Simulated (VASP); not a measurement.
# B16P16H (a cell with a defect) in VASP: a series of runs, part 2 of 2

VASP 6.6.1. The steps go on from the part before.

## 3. Single point, PBE

Input file INCAR:

```
SYSTEM = B16P16H
PREC     = Accurate       ! precision mode
ENCUT    = 420            ! plane-wave cutoff, eV
EDIFF    = 1E-6           ! SCF threshold, eV
ISMEAR   = -1             ! smearing method
SIGMA    = 0.01           ! smearing width, eV
LREAL    = Auto         
LASPH    = .TRUE.         ! aspherical terms in the spheres
NELM     = 120            ! most SCF steps
ALGO     = Normal         ! electronic algorithm
ISIF     = 2              ! what is computed and relaxed
LWAVE    = .FALSE.        ! write WAVECAR
LCHARG   = .TRUE.         ! write CHGCAR
GGA      = PE             ! functional
LELF     = .TRUE.         ! ELF
LVHAR    = .TRUE.       
NBANDS   = 86             ! bands
NELECT   = 128.0        
GGA_COMPAT= .FALSE.
```

Input file KPOINTS:

```
Automatic mesh
0
Gamma
  1 1 1
  0.25 0.25 0.25
```

Input file POSCAR:

```
B16P16H
1.0
   -4.5480984000      4.5480984000     -4.5480984000
    4.5480984000      4.5480984000      4.5480984000
    4.5480984000     -4.5480984000     -4.5480984000
B P H
16 16 1
Direct
    0.0083373306      0.0033931764      0.0051319250
    0.0077316929      0.2533233450      0.7552956638
    0.0031062433      0.4981329120      0.4956135074
    0.0066395881      0.7523271704      0.2554717154
    0.2580425701      0.0075880065      0.7559174621
    0.2580571916      0.2521984793      0.5053193220
    0.2580492762      0.4996612430      0.2591241210
    0.2580681852      0.7529386347      0.0394163636
    0.5095165707      0.0038010391      0.5070143161
    0.5077208752      0.2530695026      0.2548428811
    0.5083325594      0.5035993724      0.0055843119
    0.5129907699      0.7530647314      0.7502843386
    0.7584101523      0.0021906958      0.2544022574
    0.7566617292      0.2513118450      0.0024561914
    0.7576241095      0.5017710259      0.7539891837
    0.7594911535      0.7526998536      0.5037352534
    0.0065380072      0.0025012651      0.7546086734
    0.0090557627      0.2527127601      0.5048413201
    0.0052724233      0.5000056727      0.2488803892
    0.0030136771      0.7524228148      0.0056701720
    0.2580527941      0.0026129602      0.5031389602
    0.2580422402      0.2509745611      0.2563254788
    0.2580228915      0.4959489223      0.0118469293
    0.2580347646      0.7525793637      0.7160587159
    0.5130380424      0.0074589415      0.2608581424
    0.5095294332      0.2539654815      0.0061106857
    0.5070436691      0.5017542057      0.7538132860
    0.5109186952      0.7527881323      0.5015586294
    0.7580298834      0.0033715190      0.0045848832
    0.7580007504      0.2527880663      0.7550107095
    0.7579634821      0.5033716949      0.5045819809
    0.7581074983      0.7528286987      0.2549468807
    0.2606520123      0.6794484702     -0.1309568192
```

Potentials or basis: VASP PAW PBE potentials, release 64 (B, P, H).

The run is started by

```console
> cat potpaw_PBE.64/B/POTCAR potpaw_PBE.64/P/POTCAR potpaw_PBE.64/H/POTCAR > POTCAR
> mpirun -np 1 vasp_std > vasp.out
```

OUTCAR:

```text
SYSTEM = B16P16H
   PREC = Accurate
   ENCUT = 420
   EDIFF = 1E-6
   ISMEAR = -1
   LREAL = Auto
   LASPH = .TRUE.
   NELM = 120
   ISIF = 2
   GGA = PE
   NELECT = 128.0

 ion  position               nearest neighbor table
   1  0.008  0.003  0.005-  20 1.96  22 1.97  17 1.97  29 1.97
   2  0.008  0.253  0.755-  30 1.97  23 1.97  17 1.97  18 1.97
   3  0.003  0.498  0.496-  24 1.93  19 1.95  31 1.97  18 1.97
   4  0.007  0.752  0.255-  32 1.96  20 1.96  19 1.97  21 1.97
   5  0.258  0.008  0.756-  24 1.93  26 1.96  17 1.96  21 1.98
   6  0.258  0.252  0.505-  22 1.96  21 1.96  27 1.96  18 1.96
   7  0.258  0.500  0.259-  23 1.94  22 1.95  19 1.97  28 1.97
   8  0.258  0.753  0.039-  33 1.28  25 1.94  20 1.94  23 1.96  24 2.55
   9  0.510  0.004  0.507-  30 1.96  25 1.96  28 1.97  21 1.97
  10  0.508  0.253  0.255-  25 1.97  22 1.97  26 1.97  31 1.97
  11  0.508  0.504  0.006-  32 1.97  23 1.97  26 1.97  27 1.98
  12  0.513  0.753  0.750-  24 1.93  28 1.95  29 1.97  27 1.97
  13  0.758  0.002  0.254-  25 1.96  32 1.97  29 1.97  18 1.97
  14  0.757  0.251  0.002-  19 1.95  30 1.96  29 1.96  26 1.96
  15  0.758  0.502  0.754-  20 1.96  30 1.97  31 1.97  27 1.97
  16  0.759  0.753  0.504-  28 1.95  32 1.96  31 1.96  17 1.96
  17  0.007  0.003  0.755-  16 1.96   5 1.96   1 1.97   2 1.97
  18  0.009  0.253  0.505-   6 1.96  13 1.97   3 1.97   2 1.97
  19  0.005  0.500  0.249-  14 1.95   3 1.95   7 1.97   4 1.97
  20  0.003  0.752  0.006-   8 1.94   4 1.96  15 1.96   1 1.96
  21  0.258  0.003  0.503-   6 1.96   9 1.97   4 1.97   5 1.98
  22  0.258  0.251  0.256-   7 1.95   6 1.96  10 1.97   1 1.97
  23  0.258  0.496  0.012-   7 1.94   8 1.96   2 1.97  11 1.97
  24  0.258  0.753  0.716-  33 1.50   5 1.93   3 1.93  12 1.93   8 2.55
  25  0.513  0.007  0.261-   8 1.94   9 1.96  13 1.96  10 1.97
  26  0.510  0.254  0.006-  14 1.96   5 1.96  10 1.97  11 1.97
  27  0.507  0.502  0.754-   6 1.96  15 1.97  12 1.97  11 1.98
  28  0.511  0.753  0.502-  16 1.95  12 1.95   7 1.97   9 1.97
  29  0.758  0.003  0.005-  14 1.96  12 1.97  13 1.97   1 1.97
  30  0.758  0.253  0.755-  14 1.96   9 1.96  15 1.97   2 1.97
  31  0.758  0.503  0.505-  16 1.96   3 1.97  15 1.97  10 1.97
  32  0.758  0.753  0.255-  16 1.96   4 1.96  13 1.97  11 1.97
  33  0.261  0.679  0.869-   8 1.28  24 1.50

  LATTYP: Found a body centered cubic cell.
 ALAT       =     9.0961968000

  Lattice vectors:
[... 198 lines left out ...]
   LEPSILON=     F    determine dielectric tensor
   LRPA    =     F    only Hartree local field effects (RPA)
 non-spin polarized calculation
  energy-cutoff  :      420.00
  volume of cell :      376.31
 maximum number of plane-waves:      7416
 NGX is ok and might be reduce to    54
   NGX = 27   NGY = 27   NGZ = 27

 number of electron     128.0000004 magnetization

 Free energy of the ion-electron system (eV)
  ---------------------------------------------------
  ext. energy  EPLUGINS =         0.00000000
  ---------------------------------------------------
  free energy    TOTEN  =      -213.83278201 eV

  energy without entropy =     -213.83278201  energy(sigma->0) =     -213.83278201

 E-fermi :   6.6501     XC(G=0): -10.8520

 val. band max:        6.3588479474   @ k =   0.2500   0.2500   0.2500
 cond. band min:       8.4747027673   @ k =   0.2500   0.2500   0.2500
 fundamental gap:      2.1158548199
 Fermi energy:         6.6500857458

 k-point     1 :       0.2500    0.2500    0.2500
  band No.  band energies     occupation
      1      -7.3719      2.00000
      2      -6.9711      2.00000
      3      -6.8628      2.00000
      4      -6.8550      2.00000
      5      -5.0469      2.00000
      6      -4.6056      2.00000
[... 68 lines left out ...]
     75      10.0549      0.00000
     76      10.1666      0.00000
 [bands above 76 left out]

------------------------ aborting loop because EDIFF is reached ----------------------------------------

  FORCE on cell =-STRESS in cart. coord.  units (eV):
  Direction    XX          YY          ZZ          XY          YZ          ZX
  --------------------------------------------------------------------------------------
  -------------------------------------------------------------------------------------
  Total       -5.1398879     -4.8941416     -4.9075854     -2.6905335      2.6503057     -2.6952743
  in kB      -21.8833941    -20.8371139    -20.8943515    -11.4551145     11.2838423    -11.4752987
  external PRESSURE =     -21.2049532 kB  Pullay stress =       0.0000000 kB

 VOLUME and BASIS-vectors are now :
 -----------------------------------------------------------------------------
  energy-cutoff  :      420.00
  volume of cell :      376.31
      direct lattice vectors                 reciprocal lattice vectors
    -4.548098400  4.548098400 -4.548098400     0.000000000  0.109936056 -0.109936056
     4.548098400  4.548098400  4.548098400     0.109936056  0.109936056  0.000000000
     4.548098400 -4.548098400 -4.548098400     0.109936056  0.000000000 -0.109936056

 POSITION                                       TOTAL-FORCE (eV/Angst)
 -----------------------------------------------------------------------------------
      0.00085      0.03001     -0.04583         0.000973      0.000453     -0.001317
      4.55213     -2.24785     -2.31818        -0.000174     -0.002029      0.000580
      4.50553      0.02559     -0.00267        -0.004058     -0.000663      0.006024
      4.55337      2.28994      2.22955         0.000406      0.000539      0.000525
      2.29889     -2.22987     -4.57708         0.003410      0.003604      0.002490
      2.27160      0.02245     -2.32489        -0.001037     -0.000150      0.001553
[... 25 lines left out ...]
      1.13552      5.71236     -1.18353         0.002342     -0.002957     -0.004682
      5.85722      0.32318     -2.04777        -0.023377      0.031407      0.033106
 -----------------------------------------------------------------------------------
    total drift:                               -0.001237     -0.003784      0.000969

  FREE ENERGIE OF THE ION-ELECTRON SYSTEM (eV)
  ---------------------------------------------------
  free  energy   TOTEN  =      -213.8327820092 eV

  energy  without entropy=     -213.8327820092  energy(sigma->0) =     -213.83278201
```

OSZICAR:

```text
N       E                     dE             d eps       ncg     rms          rms(c)
DAV:   1     0.341180763734E+03    0.34118E+03   -0.50012E+04   172   0.113E+03
DAV:   2    -0.191126980778E+03   -0.53231E+03   -0.49821E+03   210   0.207E+02
DAV:   3    -0.224750938185E+03   -0.33624E+02   -0.33087E+02   216   0.486E+01
DAV:   4    -0.225335681687E+03   -0.58474E+00   -0.58228E+00   208   0.729E+00
DAV:   5    -0.225350253165E+03   -0.14571E-01   -0.14565E-01   194   0.107E+00    0.292E+01
DAV:   6    -0.215445535602E+03    0.99047E+01   -0.19739E+01   200   0.106E+01    0.159E+01
DAV:   7    -0.213921993312E+03    0.15235E+01   -0.45815E+00   196   0.522E+00    0.462E+00
DAV:   8    -0.213819893865E+03    0.10210E+00   -0.38209E-01   208   0.178E+00    0.133E+00
DAV:   9    -0.213831540590E+03   -0.11647E-01   -0.38748E-02   194   0.561E-01    0.302E-01
DAV:  10    -0.213832278394E+03   -0.73780E-03   -0.33582E-03   200   0.161E-01    0.839E-02
DAV:  11    -0.213832692678E+03   -0.41428E-03   -0.35902E-04   208   0.644E-02    0.464E-02
DAV:  12    -0.213832768907E+03   -0.76229E-04   -0.59178E-05   200   0.262E-02    0.205E-02
DAV:  13    -0.213832781134E+03   -0.12227E-04   -0.15925E-05   200   0.125E-02    0.986E-03
DAV:  14    -0.213832782205E+03   -0.10707E-05   -0.74088E-07   136   0.289E-03    0.510E-03
DAV:  15    -0.213832782009E+03    0.19551E-06   -0.51020E-07   120   0.214E-03
   1 F= -.21383278E+03 E0= -.21383278E+03  d E =-.176979E-12
```

Wall time 63 s (1 thread of Intel Xeon Platinum 8375C at 2.90GHz (Ice Lake), shared host); peak memory 0.39 GiB.

Results:

```yaml
Free_energy: -213.8328 eV
Largest_force: 0.051 eV/Å
```

Forces in eV/Å, atoms in the order of the input:
```
B    0.001  0.000 -0.001
B    0.000 -0.002  0.001
B   -0.004 -0.001  0.006
B    0.000  0.001  0.001
B    0.003  0.004  0.002
B   -0.001  0.000  0.002
B    0.001 -0.001  0.000
B    0.022 -0.005 -0.005
B    0.001  0.000 -0.001
B    0.002 -0.001  0.001
B    0.001  0.002 -0.001
B   -0.004  0.007 -0.004
B   -0.002  0.000 -0.001
B   -0.002  0.001  0.000
B    0.001  0.000  0.001
B    0.001 -0.001  0.000
P   -0.003  0.002  0.000
P    0.001  0.002  0.001
P   -0.002 -0.004  0.001
P   -0.006  0.001 -0.006
P    0.004 -0.003 -0.001
P    0.002 -0.001  0.001
P    0.003  0.000  0.004
P    0.007 -0.032 -0.026
P    0.001 -0.003  0.000
P   -0.002  0.003  0.000
P   -0.004 -0.002  0.002
P   -0.002  0.000 -0.002
P    0.002  0.002  0.002
P    0.001 -0.001 -0.001
P   -0.003  0.002 -0.002
P    0.002 -0.003 -0.005
H   -0.023  0.031  0.033
```

Levels at points of the mesh, in eV from the Fermi level:
| k point | band 61 | band 62 | band 63 | band 64 | band 65 | band 66 | band 67 | band 68 |
| --- | --- | --- | --- | --- | --- | --- | --- | --- |
| (0.25, 0.25, 0.25) | -0.35 | -0.31 | -0.31 | -0.29 | 1.82 | 3.01 | 3.17 | 3.22 |

Caveat: the k points lie up to 0.98 Å⁻¹ apart; the cell carries a net charge on a neutralising background, which shifts energy and pressure; the cell is charged against a uniform background, so pressure and absolute levels hang on convention.

## 4. Single point, PBE

Input file INCAR:

```
SYSTEM = B16P16H
PREC = Accurate
ENCUT = 420
EDIFF = 1E-6
ISMEAR = -1
SIGMA = 0.01
LREAL = Auto
LASPH = .True.
NELM = 120
ALGO = Normal
ISIF = 2
LWAVE = .False.
LCHARG = .True.
GGA = PE
LELF = .True.
LVHAR = .True.
NBANDS = 86
NELECT = 128.0
GGA_COMPAT = .False.
```

KPOINTS is that of step 3.

Input file POSCAR:

```
B16P16H
1.0
   -4.5480984000      4.5480984000     -4.5480984000
    4.5480984000      4.5480984000      4.5480984000
    4.5480984000     -4.5480984000     -4.5480984000
B P H
16 16 1
Direct
    0.0031150381     -0.0032730163     -0.0028564685
    0.0077155323      0.2562541303      0.7523043037
    0.0083354617      0.5061160286      0.5024293230
    0.0066807042      0.7563761153      0.2513620857
    0.2580253101      0.0062764693      0.7511912011
    0.2581021554      0.2569106684      0.5066319585
    0.2581196352      0.5406299037      0.2519867424
    0.2580465278      0.7600930534     -0.0013146154
    0.5095721983      0.0081508791      0.5028986400
    0.5130241905      0.2511259431      0.2520769999
    0.5083059549      0.5065740222      0.0025944909
    0.5077292303      0.7558713989      0.7521215900
    0.7595590940      0.0047381341      0.2517339994
    0.7575435263      0.2549004876      0.0007367914
    0.7567230735      0.5035159310      0.7503988920
    0.7583724442      0.7553954857      0.5012155190
    0.0090305874      0.0058262812      0.7516947083
    0.0065907765      0.2556126534      0.5015399403
    0.0029673940      0.5064855237      0.2513815444
    0.0053313490      0.7499285855     -0.0008916913
    0.2580388322      0.0041018242      0.5016442696
    0.2579683632      0.2167798304      0.2515524950
    0.2579421984      0.5127880479     -0.0051115869
    0.2580344348      0.7573370664      0.7500126866
    0.5109614603      0.0024633372      0.2518148024
    0.5070017834      0.2547580105      0.0007186520
    0.5095864900      0.5071353557      0.7530239451
    0.5130786089      0.7620422197      0.5065827072
    0.7579554567      0.0055729885      0.0023742890
    0.7580437354      0.2560716364      0.7518554348
    0.7580272450      0.5055734942      0.5024331708
    0.7581300352      0.7559190012      0.2518580073
    0.2637917860      0.3717602064      0.1807047534
```

The run is started by

```console
> cat potpaw_PBE.64/B/POTCAR potpaw_PBE.64/P/POTCAR potpaw_PBE.64/H/POTCAR > POTCAR
> mpirun -np 1 vasp_std > vasp.out
```

Wall time 68 s (1 thread of Intel Xeon Platinum 8375C at 2.90GHz (Ice Lake), shared host); peak memory 0.39 GiB.

The run converged. Its results:

```yaml
Free_energy: -213.8328 eV
Largest_force: 0.055 eV/Å
```

Forces on the atoms (eV/Å):
```
B   -0.007 -0.009  0.000
B    0.001 -0.002  0.002
B   -0.001  0.002 -0.001
B    0.003 -0.002  0.003
B    0.001 -0.001  0.000
B    0.002 -0.005 -0.004
B    0.017  0.004  0.005
B    0.000  0.003  0.002
B    0.000  0.001 -0.003
B   -0.006  0.002 -0.007
B    0.002  0.001 -0.004
B    0.000 -0.002  0.001
B   -0.001 -0.003  0.000
B    0.001  0.004 -0.001
B   -0.001  0.000 -0.002
B   -0.003  0.001  0.000
P    0.002  0.000 -0.003
P   -0.003 -0.001  0.001
P   -0.001  0.011 -0.002
P   -0.001  0.003  0.008
P    0.005  0.002  0.001
P    0.015  0.039  0.034
P    0.006 -0.009 -0.009
P    0.000 -0.002 -0.002
P   -0.001  0.007  0.000
P    0.003 -0.004 -0.001
P   -0.003 -0.001  0.002
P   -0.001 -0.001  0.009
P   -0.002 -0.002 -0.004
P    0.000  0.000  0.003
P   -0.002 -0.003  0.002
P    0.001  0.004  0.002
H   -0.026 -0.035 -0.032
```

Levels at points of the mesh, in eV from the Fermi level:
```csv
k point,band 62,band 63,band 64,band 65,band 66,band 67
"(0.25, 0.25, 0.25)",-0.31,-0.31,-0.29,1.82,3.01,3.18
```

Caveat: the k points lie up to 0.98 Å⁻¹ apart; the cell carries a net charge on a neutralising background, which shifts energy and pressure; the cell is charged against a uniform background, so pressure and absolute levels hang on convention.
